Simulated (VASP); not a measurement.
# TiOs (Pm-3m) in VASP: a series of runs, part 2 of 2

VASP 6.6.1. The steps go on from the part before.

## 5. Single point, r2SCAN (14.18 Å³/atom)

This run uses another cell than the first one, of 14.18 Å³/atom.

File POSCAR:

```
TiOs
1.0
    3.0497997320      0.0000000000      0.0000000000
    0.0000000000      3.0497997320      0.0000000000
    0.0000000000      0.0000000000      3.0497997320
Ti Os
1 1
Direct
    0.5000000000      0.5000000000      0.5000000000
    0.0000000000      0.0000000000      0.0000000000
```

File INCAR.step1:

```
PREC = Accurate ; ENCUT = 520
ISMEAR = 0 ; SIGMA = 0.1
LREAL = F ; LASPH = T
NELM = 80 ; NBANDS = 17
GGA = PE ; ALGO = Normal
EDIFF = 1E-4 ; LWAVE = T
LCHARG = F
```

File INCAR.step2:

```
PREC = Accurate ; ENCUT = 520
EDIFF = 1E-6 ; ISMEAR = 0
SIGMA = 0.1 ; LREAL = F
LASPH = T ; NELM = 80
ALGO = Normal ; ISIF = 2
LWAVE = F ; LCHARG = T
METAGGA = R2SCAN ; LMIXTAU = T
LELF = T ; LVHAR = T
NBANDS = 17 ; ISTART = 1
```

File KPOINTS:

```
Automatic mesh
0
Gamma
  14 14 14
```

Potentials or basis: VASP PAW PBE potentials, release 64 (Ti_sv, Os).

Run with:

```bash
$ cat potpaw_PBE.64/Ti_sv/POTCAR potpaw_PBE.64/Os/POTCAR > POTCAR
$ cp INCAR.step1 INCAR
$ mpirun -np 1 vasp_std > vasp.out
$ cp INCAR.step2 INCAR
$ mpirun -np 1 vasp_std > vasp.out
```

OUTCAR:

```text
PREC = Accurate
   ENCUT = 520
   EDIFF = 1E-6
   ISMEAR = 0
   LREAL = F
   LASPH = T
   NELM = 80
   ISIF = 2
   METAGGA = R2SCAN
   ISTART = 1

 ion  position               nearest neighbor table
   1  0.500  0.500  0.500-   2 2.64   2 2.64   2 2.64   2 2.64   2 2.64   2 2.64   2 2.64   2 2.64

   2  0.000  0.000  0.000-   1 2.64   1 2.64   1 2.64   1 2.64   1 2.64   1 2.64   1 2.64   1 2.64

  LATTYP: Found a simple cubic cell.
 ALAT       =     3.0497997320

  Lattice vectors:

 A1 = (   3.0497997320,   0.0000000000,   0.0000000000)
 A2 = (   0.0000000000,   3.0497997320,   0.0000000000)
 A3 = (   0.0000000000,   0.0000000000,   3.0497997320)

Analysis of symmetry for initial positions (statically):
=====================================================================
 Subroutine PRICEL returns:
 Original cell was already a primitive cell.

 Routine SETGRP: Setting up the symmetry group for a
 simple cubic supercell.

 Subroutine GETGRP returns: Found 48 space group operations
 (whereof 48 operations were pure point group operations)
 out of a pool of 48 trial point group operations.

The static configuration has the point symmetry O_h .

Analysis of symmetry for dynamics (positions and initial velocities):
=====================================================================
 Subroutine PRICEL returns:
 Original cell was already a primitive cell.

 Routine SETGRP: Setting up the symmetry group for a
 simple cubic supercell.

 Subroutine GETGRP returns: Found 48 space group operations
 (whereof 48 operations were pure point group operations)
 out of a pool of 48 trial point group operations.

The dynamic configuration has the point symmetry O_h .

 Subroutine INISYM returns: Found 48 space group operations
 (whereof 48 operations are pure point group operations),
 and found     1 'primitive' translations

----------------------------------------------------------------------------------------

                                     Primitive cell

  volume of cell :      28.3670

  direct lattice vectors                    reciprocal lattice vectors
     3.049799732  0.000000000  0.000000000     0.327890382  0.000000000  0.000000000
     0.000000000  3.049799732  0.000000000     0.000000000  0.327890382  0.000000000
     0.000000000  0.000000000  3.049799732     0.000000000  0.000000000  0.327890382

  length of vectors
     3.049799732  3.049799732  3.049799732     0.327890382  0.327890382  0.327890382

  position of ions in fractional coordinates (direct lattice)
     0.500000000  0.500000000  0.500000000
     0.000000000  0.000000000  0.000000000

  ion indices of the primitive-cell ions
   primitive index   ion index
                 1           1
                 2           2

----------------------------------------------------------------------------------------

 KPOINTS: Automatic mesh

Automatic generation of k-mesh.
 Grid dimensions read from file:
 generate k-points for:   14   14   14

 Generating k-lattice:

  Cartesian coordinates                     Fractional coordinates (reciprocal lattice)
     0.023420742  0.000000000  0.000000000     0.071428571  0.000000000  0.000000000
     0.000000000  0.023420742  0.000000000     0.000000000  0.071428571  0.000000000
     0.000000000  0.000000000  0.023420742     0.000000000  0.000000000  0.071428571

  Length of vectors
     0.023420742  0.023420742  0.023420742

  Shift w.r.t. Gamma in fractional coordinates (k-lattice)
     0.000000000  0.000000000  0.000000000

 Subroutine IBZKPT returns following result:
 ===========================================

 Found    120 irreducible k-points:

 Following reciprocal coordinates:
            Coordinates               Weight
  0.000000  0.000000  0.000000      1.000000
  0.071429  0.000000  0.000000      6.000000
  0.142857  0.000000  0.000000      6.000000
  0.214286  0.000000  0.000000      6.000000
  0.285714  0.000000  0.000000      6.000000
  0.357143  0.000000  0.000000      6.000000
[... 16 lines left out ...]
  0.285714  0.214286  0.000000     24.000000
  0.357143  0.214286  0.000000     24.000000
 [... further k-points ...]
   k-points           NKPTS =    120   k-points in BZ     NKDIM =    120   number of bands    NBANDS=     17
   number of dos      NEDOS =    301   number of ions     NIONS =      2
   total plane-waves  NPLWV =  13824
   dimension x,y,z NGX =    24 NGY =   24 NGZ =   24
   dimension x,y,z NGXF=    48 NGYF=   48 NGZF=   48
   ions per type =               1   1
   NGX,Y,Z   is equivalent  to a cutoff of  13.08, 13.08, 13.08 a.u.
   NGXF,Y,Z  is equivalent  to a cutoff of  26.17, 26.17, 26.17 a.u.
 SYSTEM =  unknown system
   PREC   = accura    normal or accurate (medium, high low for compatibility)
   ISTART =      1    job   : 0-new  1-cont  2-samecut
   ICHARG =      0    charge: 1-file 2-atom 10-const
   ISPIN  =      1    spin polarized calculation?
   LNONCOLLINEAR =      F non collinear calculations
   LSORBIT =      F    spin-orbit coupling
   LASPH  =      T    aspherical Exc in radial PAW
   ENCUT  =  520.0 eV  38.22 Ry    6.18 a.u.   5.67  5.67  5.67*2*pi/ulx,y,z
   NELM   =     80;   NELMIN=  2; NELMDL=  0     # of ELM steps
   EDIFF  = 0.1E-05   stopping-criterion for ELM
   LREAL  =      F    real-space projection
   EDIFFG = 0.1E-04   stopping-criterion for IOM
   NSW    =      0    number of steps for IOM
   IBRION =     -1    ionic relax: 0-MD 1-quasi-New 2-CG
   NFREE  =      0    steps in history (QN), initial steepest desc. (CG)
   ISIF   =      2    stress and relaxation
   ISYM   =      2    0-nonsym 1-usesym 2-fastsym
   POTIM  = 0.5000    time-step for ionic-motion
   TEBEG  =    0.0;   TEEND  =   0.0 temperature during run
   PSTRESS=    0.0 pullay stress
   NELECT =      20.0000    total number of electrons
   NUPDOWN=      -1.0000    fix difference up-down
   EMIN   =  10.00;   EMAX   =-10.00  energy-range for DOS
   EFERMI =   0.00;   METHOD = LEGACY
   ISMEAR =     0;   SIGMA  =   0.10  broadening in eV -4-tet -1-fermi 0-gaus
   EFERMI_NEDOS =   21; number of points for ismear=-14 and -15
   IALGO  =     38    algorithm
   IMIX   =      4    mixing-type and parameters
     AMIX     =   0.40;   BMIX     =  1.00
     AMIX_MAG =   1.60;   BMIX_MAG =  1.00
  volume/ion in A,a.u.               =      14.18        95.72
  Fermi-wavevector in a.u.,A,eV,Ry     =   1.457069  2.753462 28.885857  2.123051
  Thomas-Fermi vector in A             =   2.573914
   LORBIT       =      0    0 simple, 1 ext, 2 COOP (PROOUT), +10 PAW based schemes
   METAGGA = R2SCAN    functional components
   LHFCALC =     F    Hartree Fock is set to
   AEXX    =    0.0000 exact exchange contribution
   IVDW    =     0    specifies the selected vdW correction
   LEPSILON=     F    determine dielectric tensor
   LRPA    =     F    only Hartree local field effects (RPA)
 non-spin polarized calculation
 Gauss-broadening in eV      SIGMA  =   0.10
  energy-cutoff  :      520.00
  volume of cell :       28.37
 maximum number of plane-waves:       784
 NGX is ok and might be reduce to    24
   NGX = 11   NGY = 11   NGZ = 11

 number of electron      20.0000007 magnetization

 Free energy of the ion-electron system (eV)
  ---------------------------------------------------
  ext. energy  EPLUGINS =         0.00000000
  ---------------------------------------------------
  free energy    TOTEN  =       -67.59556960 eV

  energy without entropy =      -67.59394366  energy(sigma->0) =      -67.59475663

 E-fermi :   9.7212     XC(G=0): -14.4239

 val. band max:        9.7167990667   @ k =   0.4286   0.4286   0.0000
 cond. band min:       9.8255704066   @ k =   0.3571   0.0714   0.0000
 fundamental gap:      0.1087713399
 Fermi energy:         9.7212493760

 k-point     1 :       0.0000    0.0000    0.0000
  band No.  band energies     occupation
      1     -49.6051      2.00000
      2     -24.6965      2.00000
      3     -24.6965      2.00000
      4     -24.6965      2.00000
      5       0.5962      2.00000
      6       4.0509      2.00000
[... 9 lines left out ...]
     16      19.3269      0.00000
     17      19.3269      0.00000

 k-point     2 :       0.0714    0.0000    0.0000
  band No.  band energies     occupation
      1     -49.6036      2.00000
      2     -24.7109      2.00000
      3     -24.6963      2.00000
      4     -24.6963      2.00000
      5       0.7164      2.00000
      6       4.1088      2.00000
[... 9 lines left out ...]
     16      18.9058      0.00000
     17      19.7315      0.00000
[... 421 lines left out ...]
 k-point    24 :       0.3571    0.2143    0.0000
  band No.  band energies     occupation
      1     -49.5712      2.00000
      2     -24.9069      2.00000
      3     -24.7824      2.00000
      4     -24.6818      2.00000
      5       3.4689      2.00000
      6       5.1746      2.00000
[... 9 lines left out ...]
     16      15.2717      0.00000
     17      21.3450      0.00000

 [... further k-points ...]
[... 5 lines left out ...]
  --------------------------------------------------------------------------------------
  -------------------------------------------------------------------------------------
  Total        1.7000849      1.7000849      1.7000849      0.0000000      0.0000000      0.0000000
  in kB       96.0212233     96.0212233     96.0212233      0.0000000      0.0000000      0.0000000
  external PRESSURE =      96.0212233 kB  Pullay stress =       0.0000000 kB

 VOLUME and BASIS-vectors are now :
 -----------------------------------------------------------------------------
  energy-cutoff  :      520.00
  volume of cell :       28.37
      direct lattice vectors                 reciprocal lattice vectors
     3.049799732  0.000000000  0.000000000     0.327890382  0.000000000  0.000000000
     0.000000000  3.049799732  0.000000000     0.000000000  0.327890382  0.000000000
     0.000000000  0.000000000  3.049799732     0.000000000  0.000000000  0.327890382

 POSITION                                       TOTAL-FORCE (eV/Angst)
 -----------------------------------------------------------------------------------
      1.52490      1.52490      1.52490         0.000000      0.000000      0.000000
      0.00000      0.00000      0.00000         0.000000      0.000000      0.000000
 -----------------------------------------------------------------------------------
    total drift:                                0.000000      0.000000     -0.000000

  FREE ENERGIE OF THE ION-ELECTRON SYSTEM (eV)
  ---------------------------------------------------
  free  energy   TOTEN  =       -67.5955695952 eV

  energy  without entropy=      -67.5939436562  energy(sigma->0) =      -67.59475663
```

Wall time 51 s (1 thread of Intel Xeon 6975P-C (Granite Rapids), shared host); peak memory 0.19 GiB.

Results:

```yaml
Free_energy: -67.5956 eV
Pressure: 9.6 GPa
Band_gap_on_the_k_mesh: zero (bands 10 and 11 overlap by 1.39 eV)
```

Levels at points of the mesh, in eV from the Fermi level:
| k point | band 7 | band 8 | band 9 | band 10 | band 11 | band 12 | band 13 | band 14 |
| --- | --- | --- | --- | --- | --- | --- | --- | --- |
| (0.00, 0.00, 0.00) | -5.67 | -1.47 | -1.47 | -1.47 | 2.18 | 2.18 | 3.96 | 3.96 |
| (0.50, 0.00, 0.00) | -3.60 | -1.86 | -1.86 | -0.84 | -0.19 | 0.74 | 0.74 | 2.14 |
| (0.50, 0.50, 0.00) | -3.48 | -3.48 | 0.90 | 0.90 | 1.36 | 1.51 | 2.45 | 3.31 |
| (0.50, 0.50, 0.50) | -4.06 | -1.69 | -1.69 | -1.69 | 1.64 | 1.64 | 3.40 | 3.40 |

Caveat: the cell stands under pressure; the PAW data sets were made with another functional, which shifts forces and pressure a little; spin-orbit coupling is left out, which moves the levels of the heavy elements.

## 6. Single point, r2SCAN

This run uses another cell than the first one, of 14.61 Å³/atom.

File POSCAR:

```
TiOs
1.0
    3.0800000000      0.0000000000      0.0000000000
    0.0000000000      3.0800000000      0.0000000000
    0.0000000000      0.0000000000      3.0800000000
Ti Os
1 1
Direct
    0.5000000000      0.5000000000      0.5000000000
    0.0000000000      0.0000000000      0.0000000000
```

File INCAR.step1:

```
SYSTEM = TiOs
PREC = Accurate
ENCUT = 520
ISMEAR = 0
SIGMA = 0.1
LREAL = .FALSE.
LASPH = .TRUE.
NELM = 80
NBANDS = 17
GGA = PE
ALGO = Normal
EDIFF = 1E-4
LWAVE = .TRUE.
LCHARG = .FALSE.
```

File INCAR.step2:

```
SYSTEM = TiOs
PREC = Accurate
ENCUT = 520
EDIFF = 1E-7
ISMEAR = 0
SIGMA = 0.1
LREAL = .FALSE.
LASPH = .TRUE.
NELM = 80
ALGO = Normal
ISIF = 2
LWAVE = .FALSE.
LCHARG = .TRUE.
METAGGA = R2SCAN
LMIXTAU = .TRUE.
LELF = .TRUE.
LVHAR = .TRUE.
NBANDS = 17
ISTART = 1
```

File KPOINTS:

```
Automatic mesh
0
G
  14 14 14
  0 0 0
```

Potentials or basis: VASP PAW PBE potentials, release 64 (Ti_sv, Os).

Run with:

```bash
$ cat potpaw_PBE.64/Ti_sv/POTCAR potpaw_PBE.64/Os/POTCAR > POTCAR
$ cp INCAR.step1 INCAR
$ mpirun -np 1 vasp_std > vasp.out
$ cp INCAR.step2 INCAR
$ mpirun -np 1 vasp_std > vasp.out
```

Wall time 54 s (1 thread of Intel Xeon 6975P-C (Granite Rapids), shared host); peak memory 0.19 GiB.

The run converged. Its results:

- Free energy: -67.6240 eV
- Pressure: 1.1 GPa
- Band gap on the k mesh: zero (bands 10 and 11 overlap by 1.25 eV)

Levels at points of the mesh, in eV from the Fermi level:
| k point | band 8 | band 9 | band 10 | band 11 | band 12 | band 13 |
| --- | --- | --- | --- | --- | --- | --- |
| (0.00, 0.00, 0.00) | -1.40 | -1.40 | -1.40 | 2.13 | 2.13 | 3.82 |
| (0.50, 0.00, 0.00) | -1.79 | -1.79 | -0.74 | -0.18 | 0.74 | 0.74 |
| (0.50, 0.50, 0.00) | -3.33 | 0.84 | 0.84 | 1.31 | 1.45 | 2.38 |
| (0.50, 0.50, 0.50) | -1.62 | -1.62 | -1.62 | 1.57 | 1.57 | 3.30 |

Caveat: the PAW data sets were made with another functional, which shifts forces and pressure a little; spin-orbit coupling is left out, which moves the levels of the heavy elements.

## 7. Summary

| cell | gap on the mesh (eV) | pressure (GPa) |
| --- | --- | --- |
| a = 2.952 Å, 2 atoms | none | 46.0 |
| a = 2.986 Å, 2 atoms | none | 31.9 |
| a = 3.018 Å, 2 atoms | none | 19.9 |
| a = 3.050 Å, 2 atoms | none | 9.6 |
| a = 3.080 Å, 2 atoms | none | 1.1 |

Alike in all rows: task single point; level r2SCAN; potentials or basis VASP PAW PBE potentials, release 64 (Ti_sv, Os); no spin polarisation; k mesh 14 × 14 × 14; cutoff (eV) 520; smearing gaussian 0.1 eV.

Caveats: the PAW data sets were made with another functional, which shifts forces and pressure a little; spin-orbit coupling is left out, which moves the levels of the heavy elements; the cell stands under pressure (at least some runs).

Absolute energies hang on the potentials; compare differences alone.

The gap in the log of VASP goes by the Fermi energy; the results here count the filled bands.